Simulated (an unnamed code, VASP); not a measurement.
**SnSb: VASP beside the unnamed code**

Wanted: the spread between two codes on one cell, functional and k mesh. The cell is taken from a series of runs on this material, whose earlier steps may have relaxed, scaled, displaced or heated it; both programs get it as it stands.

Calculated with the unnamed code; plane waves, with VASP 6.6.1 beside it; LDA.

## 1. Starting point

Symmetry: Pm-3m, No. 221, cubic system. Conventional cell: a = 3.705 Å, b = 3.705 Å, c = 3.705 Å, α = 90.00°, β = 90.00°, γ = 90.00°. Sn has 8 Sb at 3.21 Å nearest. Nearest to Sb lie 8 Sn at 3.21 Å. Farther neighbours are not listed.

Structure file:

```cif
data_structure
_symmetry_space_group_name_H-M 'Pm-3m'
_symmetry_Int_Tables_number 221
_cell_length_a 3.7049
_cell_length_b 3.7049
_cell_length_c 3.7049
_cell_angle_alpha 90.000
_cell_angle_beta 90.000
_cell_angle_gamma 90.000
_cell_volume 50.85
loop_
_atom_site_label
_atom_site_type_symbol
_atom_site_symmetry_multiplicity
_atom_site_Wyckoff_symbol
_atom_site_fract_x
_atom_site_fract_y
_atom_site_fract_z
_atom_site_occupancy
Sn1 Sn 1 b 0.50000 0.50000 0.50000 1
Sb1 Sb 1 a 0.00000 0.00000 0.00000 1
```

## 2. The unnamed code: relaxation of cell and atoms, LDA

The unnamed code runs on its default PAW (the set named soft_2) files.

The relaxed volume is the usual yardstick between codes: in a stiff, nearly cubic crystal its relative difference is about their pressure difference at one cell divided by the bulk modulus.

input.yaml reads:

```yaml
crystal:
  lattice:
    - [3.70490548, 0.0, 0.0]
    - [0.0, 3.70490548, 0.0]
    - [0.0, 0.0, 3.70490548]
  atoms:
    - { symbol: Sn, position: [0.5, 0.5, 0.5] }
    - { symbol: Sb, position: [0.0, 0.0, 0.0] }
kpoints:
  mp_grid: { grid: [12, 12, 12] }
hamiltonian:
  xc: lda
scf:
  occupations: { method: methfessel_paxton, width: 0.15 }
output:
  forces: true
  stress: true
  eigenvalues: true
relax:
  adjacent_minimum: "off"
  f_tol: 0.001
  max_steps: 60
  cell: { stress_tol: 0.01 }
```

Started as:

```sh
> dft run input.yaml --threads 2 --pin off --max-ram 5120MiB --backend cpu --events-out ev --progress --plain --runs-dir out
```

Numbers of over 12 decimals in the logs are rounded to 6 here.

Log:

```text
Engine: dft, x86_64-unknown-linux-gnu
Pseudopotentials: kind: paw
Pseudopotential: Sn, paw, valence charge 14, recommended cutoff 420 eV (normal), Sn.paw
Pseudopotential: Sb, paw, valence charge 15, recommended cutoff 420 eV (normal), Sb.paw
Functional definition: SPW92
  exchange = slater_x
  correlation = pw_c
Crystal: 2 atoms, lattice volume = 50.855 Å³
Basis set: ecut = 420 eV, 1021 PW (Γ)
Bands: 19, of which v1, the nominal top of the filled ones, is band 15 counted from 1 (14 counted from 0)
Symmetry: 48 space group operations
Space group: Pm-3m (ITA 221), of the structure as read, at distance tolerance 3.7e-5 Å
k-points: 84 of 1728
Non-local potential: Sn, projectors of the file, l = 0: 2, l = 1: 2, l = 2: 2, l = 3: 2
Non-local potential: Sb, projectors of the file, l = 0: 2, l = 1: 2, l = 2: 2, l = 3: 2
PAW form: soft (Blöchl's): semilocal exchange-correlation on the pseudo side does not see the compensation charge
PAW frozen core: Sn, regenerated for the run's functional, and the local potential with it (the file was generated under x = pbe(κ = 0.804, μ = 0.219515), c = pbe(β = 0.066725))
PAW frozen core: Sb, regenerated for the run's functional, and the local potential with it (the file was generated under x = pbe(κ = 0.804, μ = 0.219515), c = pbe(β = 0.066725))
PAW one-centre angular grid: Sn, 590 points (default); XC on 64 Gauss nodes
PAW one-centre angular grid: Sb, 590 points (default); XC on 64 Gauss nodes
Initial density: superposition of atomic densities (neutral atoms: chi_scale 0, normalization atom), corrected by the library's trained network
Initial wavefunctions: pseudopotential atomic-orbital guess
Functional: x = slater, c = lda
SCF iter   1: F=—  HF=-12215.171968 eV  |F-HF|=—  |Δ(HF+E_count)|=         —  Δρ=6.84e-3  dr2=1.04e-2  ethr=1.77e-3  ⟨swp⟩=5.8  Hψ=7874  notcnv=0
preconditioner: auto → Kerker (q_TF=auto, 2.484 Å⁻¹)  [metal: Δε(μ)=0.032 eV  Ē_g=17.694 eV  σ=0.150 eV  W_gap=0.18  n_scr=18 (ndim 8)  ℏωp=22.7 eV  f_vac=0.000  D(μ)=1.21/eV (n_scr^D=6)]
SCF iter   2: F=—  HF=-12215.166751 eV  |F-HF|=—  |Δ(HF+E_count)|=   5.22e-3  S|Δr|=    0.00e0  Δρ=3.80e-3  dr2=3.36e-3  ethr=3.59e-5  ⟨swp⟩=1.6  Hψ=2357  notcnv=0
SCF iter   3: F=—  HF=-12215.165551 eV  |F-HF|=—  |Δ(HF+E_count)|=   1.20e-3  S|Δr|=    0.00e0  Δρ=5.41e-4  dr2=1.96e-4  ethr=1.16e-5  ⟨swp⟩=2.0  Hψ=2412  notcnv=0
SCF iter   4: F=—  HF=-12215.165485 eV  |F-HF|=—  |Δ(HF+E_count)|=   6.64e-5  S|Δr|=    0.00e0  Δρ=2.94e-4  dr2=2.84e-5  ethr=6.77e-7  ⟨swp⟩=2.0  Hψ=2800  notcnv=0
SCF iter   5: F=—  HF=-12215.165465 eV  |F-HF|=—  |Δ(HF+E_count)|=   1.96e-5  S|Δr|=    0.00e0  Δρ=4.59e-5  dr2=1.41e-6  ethr=9.78e-8  ⟨swp⟩=2.0  Hψ=2663  notcnv=0
SCF iter   6: F=—  HF=-12215.165465 eV  |F-HF|=—  |Δ(HF+E_count)|=   5.82e-7  S|Δr|=    0.00e0  Δρ=2.24e-5  dr2=1.68e-7  ethr=4.87e-9  ⟨swp⟩=2.2  Hψ=2504  notcnv=0
SCF iter   7: F=-12215.165465 eV  HF=-12215.165465 eV  |F-HF|=7.38e-9  |Δ(HF+E_count)|=   9.59e-8  S|Δr|=    0.00e0  Δρ=4.67e-6  dr2=6.00e-9  ethr=3.45e-10  ⟨swp⟩=6.7  Hψ=7532  notcnv=0
SCF 1 converged in 7 iterations: F = -12215.165465 eV  dr2 = 6.00e-9
  greatest PAW one-centre occupation: 0.998 electrons in one spin orbital (limit 2), on the Sb atom at site 1 (counted from 0), in its partial waves of l = 2
relax step   1: F+E_penalty+E_count = -12215.16546479 eV  Δ(F+E_penalty+E_count) = +0.000e0 eV  max|allowed force component| = 2.412e-29 eV/Å  Δτ_max = 0.0000 Å  P = +0.488 GPa  Ω = 50.855 Å³  (7 SCF iters, dr2 threshold 1.00e-7 eV, accepted)
[...]
relax step   2: F+E_penalty+E_count = -12215.16574990 eV  Δ(F+E_penalty+E_count) = -2.851e-4 eV  max|allowed force component| = 5.575e-29 eV/Å  Δτ_max = 0.0000 Å  P = -0.243 GPa  Ω = 51.428 Å³  energy of the carried Pulay correction = -1.390e-4 eV  (3 SCF iters, dr2 threshold 2.00e-7 eV, accepted)
[...]
relax step   3: F+E_penalty+E_count = -12215.16594476 eV  Δ(F+E_penalty+E_count) = -1.949e-4 eV  max|allowed force component| = 1.420e-29 eV/Å  Δτ_max = 0.0000 Å  P = -0.003 GPa  Ω = 51.236 Å³  energy of the carried Pulay correction = -9.255e-5 eV  (3 SCF iters, dr2 threshold 1.48e-7 eV, accepted)
[...]
relax step   4: F+E_penalty+E_count = -12215.16604226 eV  Δ(F+E_penalty+E_count) = -9.750e-5 eV  max|allowed force component| = 6.319e-30 eV/Å  Δτ_max = 0.0000 Å  P = -0.004 GPa  Ω = 51.236 Å³  stress off target by 3.64e-3 GPa  SCF on the basis re-selected at this cell (its energy is not comparable with the rows above)  (6 SCF iters)
basis re-selected at this cell: Δ(F+E_penalty+E_count) = -9.750e-5 eV, ΔP = -0.001 GPa vs the last step (what re-selecting the basis moved, of the pressure what is left beyond the Pulay correction that the steps carried, after the strain that the cell walked since its last selection, with what the two solves' SCF thresholds leave and, on support functions, any second-order correction that the steps lacked; it is no m [...]
SCF converged after 6 iterations
Stability not checked: this state was not tested for a lower state beside it, because cold or Methfessel-Paxton smearing, or corrected tetrahedra, fill the levels in a way that the test cannot read (fill_not_monotonic; see scf.lower_state_search)
Free energy (F): -12215.166042 eV
Harris-Foulkes:  -12215.166042 eV  (|F-HF|=0.00e0)
Internal energy: -12215.165102 eV  (E = F + TS)
E sigma→0 (E₀):  -12215.165807 eV
Entropy (-TS):   -0.000940 eV (-0.470 meV/atom)
Fermi energy:    11.742805 eV
--- Per-component energies (eV) ---
  E_band       = -209.448514
  E_kinetic    = 396.932157
  E_local      = -2189.650185  (includes V_loc(G=0)·N_el)
  E_nonlocal   = 337.653692
  E_hartree    = 1144.967454
  E_xc         = -518.434212
  E_vxc        = -197.754038  (∫ρ·V_xc dr)
  E_paw        = -8419.174061  (= ΣΔE_a)
  E_vpaw       = -846.565038  (= ΣTr[D̂ρ^β])
  E_aug_tail   = -0.000003  (compensation charges beyond the density's cutoff)
  E_ewald      = -2968.443667
  E_core_change = 0.983722  (= ΣΔE_core)
  E_smearing   = -0.000940  (= −TS)
  E_closure    = 0.000000  (closes the sum)
  Σ components = -12215.166042   (vs F -12215.166042, Δ=0.00e0)
--- Forces (eV/Å), atoms counted from 1 ---
  atom   1  Sn     0.00000000    -0.00000000    -0.00000000
  atom   2  Sb     0.00000000     0.00000000    -0.00000000
  max |Σ_I F_I| component: 1.26e-29 eV/Å
--- Stress (GPa, compression-positive) ---
       -0.003635      -0.000000      -0.000000
       -0.000000      -0.003635      -0.000000
       -0.000000      -0.000000      -0.003635
  P = ⅓ Tr σ = -0.0036 GPa (-0.036 kbar)
--- Band table (eV; the first three rows and the last of 84) ---
  k-point 0: bands = [... 11 lower, 7.9008, 10.3400, 10.3400, 10.3400, 15.2153, 15.2153, 18.8877, 18.8877]
  k-point 1: bands = [... 11 lower, 7.4943, 10.4233, 10.4247, 10.4247, 15.2779, 15.7393, 18.4525, 18.5751]
  k-point 2: bands = [... 11 lower, 6.5393, 10.6498, 10.6767, 10.6767, 15.4659, 16.9473, 17.5708, 17.7567]
  k-point 83: bands = [... 11 lower, 6.4910, 9.0792, 9.0792, 9.0792, 9.9315, 9.9315, 9.9315, 28.6538]
--- Relaxed structure (3 steps of the walk, 3 accepted, 1 SCFs on fresh bases) ---
  F+E_penalty+E_count = -12215.16604226 eV   max|allowed force component| = 6.319e-30 eV/Å   (the final SCF, on the basis selected at the relaxed cell)
  cell:  # Å, volume = 51.2357 Å³
    - [3.714135, 0, 0]
    - [0, 3.714135, 0]
    - [0, 0, 3.714135]
  atoms:
    - { symbol: Sn, position: [0.5, 0.5, 0.5] }
    - { symbol: Sb, position: [0, 0, 0] }
```

Wall time 6.6 s (2 threads of Intel Xeon Platinum 8488C (Sapphire Rapids), shared host); peak memory 0.45 GiB.

The column dr2 measures how far the density is from self-consistency, as an energy; F and HF (Harris–Foulkes) agree once it is small.

## 3. VASP: relaxation of cell and atoms, LDA

The same cell, functional (in two slightly different forms), mesh and smearing now go to VASP, with its own data sets.

Lines of VASP's logs that name or quote its potential files are left out.

INCAR reads:

```
SYSTEM = SnSb
PREC = Accurate
ENCUT = 500
EDIFF = 1E-07
NELM = 120
ISMEAR = 1
SIGMA = 0.15
LREAL = .FALSE.
ALGO = Normal
GGA = PW92
NBANDS = 15
LORBIT = 11
LWAVE = .FALSE.
LCHARG = .FALSE.
ISIF = 3
IBRION = 2
NSW = 80
EDIFFG = -0.005
LASPH = .TRUE.
GGA_COMPAT = .FALSE.
NELMIN = 4
```

POSCAR reads:

```
SnSb
1.0
    3.7049050000      0.0000000000      0.0000000000
    0.0000000000      3.7049050000      0.0000000000
    0.0000000000      0.0000000000      3.7049050000
Sn Sb
1 1
Direct
    0.5000001350      0.5000001350      0.5000001350
    0.0000001350      0.0000001350      0.0000001350
```

KPOINTS reads:

```
Automatic mesh
0
Gamma
12 12 12
0 0 0
```

PAW data sets: Sn_d and Sb (LDA family, release 64).

Started as:

```sh
> mpirun -np 1 vasp_std
```

Log:

```text
[banner, memory and clock lines left out]
running    1 mpi-ranks, on    1 nodes
 distrk:  each k-point on    1 cores,    1 groups
 distr:  one band on    1 cores,    1 groups

 POSCAR found type information on POSCAR SnSb
 POSCAR found :  2 types and       2 ions
|                                                                             |
|               ----> ADVICE to this user running VASP <----                  |
|                                                                             |
|     You enforced a specific xc type in the INCAR file but a different       |
|     [... a line on the potential file left out ...]
|     I HOPE YOU KNOW WHAT YOU ARE DOING!                                     |
|                                                                             |

 LDA part: xc-table for (Slater(with rela. corr.)+PW92), standard interpolation
 POSCAR, INCAR and KPOINTS ok, starting setup
 FFT: planning ... GRIDC
 FFT: planning ... GRID_SOFT
 FFT: planning ... GRID
 WAVECAR not read
 entering main loop
       N       E                     dE             d eps       ncg     rms          rms(c)
DAV:   1     0.109663792251E+03    0.10966E+03   -0.87630E+03  2541   0.146E+03
DAV:   2    -0.775309889983E+00   -0.11044E+03   -0.10796E+03  2800   0.351E+02
DAV:   3    -0.892941492158E+01   -0.81541E+01   -0.80499E+01  3052   0.840E+01
DAV:   4    -0.912398400899E+01   -0.19457E+00   -0.19449E+00  3080   0.143E+01
DAV:   5    -0.913138191271E+01   -0.73979E-02   -0.73977E-02  3432   0.268E+00    0.253E+00
DAV:   6    -0.911374122433E+01    0.17641E-01   -0.20838E-02  3276   0.195E+00    0.142E+00
DAV:   7    -0.910720909892E+01    0.65321E-02   -0.11020E-02  3255   0.125E+00    0.165E-01
DAV:   8    -0.910686375701E+01    0.34534E-03   -0.97908E-04  3241   0.413E-01    0.344E-02
DAV:   9    -0.910685807643E+01    0.56806E-05   -0.55701E-05  3060   0.726E-02    0.163E-02
DAV:  10    -0.910685846978E+01   -0.39335E-06   -0.29243E-06  3276   0.201E-02    0.293E-03
DAV:  11    -0.910685842838E+01    0.41396E-07   -0.26773E-07  2734   0.404E-03
   1 F= -.91068584E+01 E0= -.91064803E+01  d E =-.910686E+01
 curvature:   0.00 expect dE= 0.000E+00 dE for cont linesearch  0.000E+00
 trial: gam= 0.00000 g(F)=  0.000E+00 g(S)=  0.223E-02 ort = 0.000E+00 (trialstep = 0.100E+01)
 search vector abs. value=  0.223E-02
 bond charge predicted
       N       E                     dE             d eps       ncg     rms          rms(c)
DAV:   1    -0.913290747515E+01   -0.26049E-01   -0.56538E-01  3227   0.125E+01    0.867E-01
DAV:   2    -0.911253407843E+01    0.20373E-01   -0.33953E-02  3150   0.318E+00    0.381E-01
DAV:   3    -0.910770231043E+01    0.48318E-02   -0.13985E-02  3435   0.188E+00    0.502E-02
DAV:   4    -0.910755241729E+01    0.14989E-03   -0.36830E-04  2872   0.214E-01    0.239E-02
DAV:   5    -0.910749516600E+01    0.57251E-04   -0.28297E-05  3601   0.517E-02    0.899E-03
DAV:   6    -0.910749107163E+01    0.40944E-05   -0.46898E-06  3346   0.314E-02    0.310E-03
DAV:   7    -0.910749092899E+01    0.14265E-06   -0.25195E-07  2975   0.549E-03    0.606E-04
DAV:   8    -0.910749092273E+01    0.62537E-08   -0.23090E-08  1743   0.239E-03
   2 F= -.91074909E+01 E0= -.91071762E+01  d E =-.632494E-03
 trial-energy change:   -0.000632  1 .order   -0.000596   -0.002232    0.001039
 step:   0.6963(harm=  0.6823)  dis= 0.00000  next Energy=    -9.107648 (dE=-0.789E-03)
 bond charge predicted
       N       E                     dE             d eps       ncg     rms          rms(c)
DAV:   1    -0.911000449495E+01   -0.25136E-02   -0.51276E-02  3227   0.368E+00    0.265E-01
DAV:   2    -0.910811410376E+01    0.18904E-02   -0.31823E-03  3171   0.981E-01    0.116E-01
DAV:   3    -0.910767269831E+01    0.44141E-03   -0.12470E-03  3372   0.567E-01    0.156E-02
DAV:   4    -0.910765883341E+01    0.13865E-04   -0.33432E-05  2779   0.631E-02    0.745E-03
DAV:   5    -0.910765362213E+01    0.52113E-05   -0.26895E-06  3380   0.163E-02    0.272E-03
DAV:   6    -0.910765325706E+01    0.36506E-06   -0.36133E-07  3129   0.835E-03    0.952E-04
DAV:   7    -0.910765324490E+01    0.12159E-07   -0.15890E-08  1477   0.136E-03
   3 F= -.91076532E+01 E0= -.91073170E+01  d E =-.794817E-03
 curvature:  -0.34 expect dE=-0.758E-07 dE for cont linesearch -0.758E-07
 trial: gam= 0.00000 g(F)=  0.784E-47 g(S)=  0.223E-06 ort =-0.223E-04 (trialstep = 0.939E+00)
 search vector abs. value=  0.223E-06
 reached required accuracy - stopping structural energy minimisation
```

Parts of OUTCAR (step 3):

```text
ion  position               nearest neighbor table
   1  0.500  0.500  0.500-   2 3.21   2 3.21   2 3.21   2 3.21   2 3.21   2 3.21   2 3.21   2 3.21

  LATTYP: Found a simple cubic cell.
 ALAT       =     3.7049050000

 Subroutine GETGRP returns: Found 48 space group operations
 (whereof 48 operations were pure point group operations)

The static configuration has the point symmetry O_h .

 Found     84 irreducible k-points:

   k-points           NKPTS =     84   k-points in BZ     NKDIM =     84   number of bands    NBANDS=     15

   dimension x,y,z NGX =    28 NGY =   28 NGZ =   28
   dimension x,y,z NGXF=    56 NGYF=   56 NGZF=   56

   ENCUT  =  500.0 eV  36.75 Ry    6.06 a.u.   6.75  6.75  6.75*2*pi/ulx,y,z

   NELECT =      19.0000    total number of electrons

 k-points in reciprocal lattice and weights: Automatic mesh
   0.00000000  0.00000000  0.00000000       0.001
   0.08333333  0.00000000  0.00000000       0.003
   0.16666667  0.00000000  0.00000000       0.003
   0.25000000  0.00000000  0.00000000       0.003
   0.33333333  0.00000000  0.00000000       0.003
   0.41666667  0.00000000  0.00000000       0.003
   0.50000000  0.00000000  0.00000000       0.002
   0.08333333  0.08333333  0.00000000       0.007
   0.16666667  0.08333333  0.00000000       0.014
[...]
0.50000000  0.50000000  0.41666667       0.003
   0.50000000  0.50000000  0.50000000       0.001

 average (electrostatic) potential at core
       1 -98.0729       2 -84.9716

 E-fermi :   8.7560

 k-point     1 :       0.0000    0.0000    0.0000
  band No.  band energies     occupation
    ...
      6      -3.7327      2.00000
      7       4.9664      2.00000
      8       7.3514      2.00000
      9       7.3514      2.00000
     10       7.3514      2.00000
     11      12.1846      0.00000
     12      12.1846      0.00000
     13      15.9000      0.00000
     14      15.9000      0.00000
     15      15.9000      0.00000

 k-point     2 :       0.0833    0.0000    0.0000
  band No.  band energies     occupation
    ...
      6      -3.6573      2.00000
      7       4.5521      2.00000
      8       7.4361      2.00000
      9       7.4361      2.00000
     10       7.4419      2.00000
     11      12.2462      0.00000
     12      12.7023      0.00000
     13      15.4662      0.00000
     14      15.5769      0.00000
     15      15.5769      0.00000

 k-point     3 :       0.1667    0.0000    0.0000
  band No.  band energies     occupation
    ...
      6      -3.4321      2.00000
      7       3.5864      2.00000
      8       7.6774      2.00000
      9       7.6881      2.00000
     10       7.6881      2.00000
     11      12.4310      0.00000
     12      13.9109      0.00000
     13      14.5660      0.00000
     14      14.7463      0.00000
     15      14.7463      0.00000

  Total       -0.0017544     -0.0017544     -0.0017544      0.0000000      0.0000000     -0.0000000
  in kB       -0.0547852     -0.0547852     -0.0547852      0.0000000      0.0000000     -0.0000000
  external PRESSURE =      -0.0547852 kB  Pullay stress =       0.0000000 kB

  energy-cutoff  :      500.00
  volume of cell :       51.31
      direct lattice vectors                 reciprocal lattice vectors
     3.715833819  0.000000000  0.000000000     0.269118601 -0.000000000 -0.000000000
     0.000000000  3.715833819 -0.000000000    -0.000000000  0.269118601  0.000000000
     0.000000000 -0.000000000  3.715833819    -0.000000000  0.000000000  0.269118601

 POSITION                                       TOTAL-FORCE (eV/Angst)
 -----------------------------------------------------------------------------------
      1.85792      1.85792      1.85792        -0.000000      0.000000      0.000000
      0.00000      0.00000      0.00000         0.000000     -0.000000      0.000000
 -----------------------------------------------------------------------------------
    total drift:                               -0.000350     -0.000350     -0.000350

  FREE ENERGIE OF THE ION-ELECTRON SYSTEM (eV)
  ---------------------------------------------------
  free  energy   TOTEN  =        -9.1076532449 eV

  energy  without entropy=       -9.1066446121  energy(sigma->0) =       -9.10731703

 reached required accuracy - stopping structural energy minimisation

 total charge
# of ion       s       p       d       tot
------------------------------------------
    1        1.312   0.898   9.987  12.197
    2        1.241   1.125   0.040   2.406
--------------------------------------------------
tot          2.553   2.023  10.027  14.603

[... 3 further parts left out ...]
```

This run has no spin polarisation. Its electron count is odd, so without a moment it is a metal by construction.

## 4. Differences

Known differences besides the potentials themselves: the data sets hold 29 valence electrons in the unnamed code (on its default PAW (the set named soft_2) files) and 19 in VASP; the cutoff is 420 eV in the unnamed code and 500 eV in VASP; VASP's log shows a relativistic correction to its local exchange, the unnamed code's none; the unnamed code adds a Pulay correction to the stress that steers its cell, VASP none. Total energies have different zeros and are not compared.

Compared:

```
                                         quantity  unnamed  VASP  difference
                                      volume (Å³)   51.24  51.31     -0.14 %
edge a after relaxation, in the typed setting (Å)   3.714  3.716     -0.05 %
```

## 5. What came out

| Item | Value |
| --- | --- |
| difference in volume (relaxation of cell and atoms, LDA) | -0.14 % |

**Reading.** The difference in volume is -0.14 % (relaxation of cell and atoms, LDA), within the 1.2 % picked in this series as the mark of a large difference, as far as the stopping tolerances let one tell. The data sets hold unlike numbers of valence electrons (29 in the unnamed code and 19 in VASP), so part of the differences may come from the potentials. 1 further pair of this series is not shown here. How closely two codes agree says nothing of how well the functional describes the real material.

[Lines on the potential files, build, host, timing and source positions are cut from VASP's logs without a mark.]

[Logs are printed without paths, hosts, clocks, repeated set-up lines and the standing remarks that a program may print on its own settings, such as how far it seeks lower states.]

[Hosts, paths, dates, database ids (printed as entryN), source tags and the programs' standing remarks are cut or masked in the printed files.]

[VASP runs that did not converge can be left out without a line of their own.]
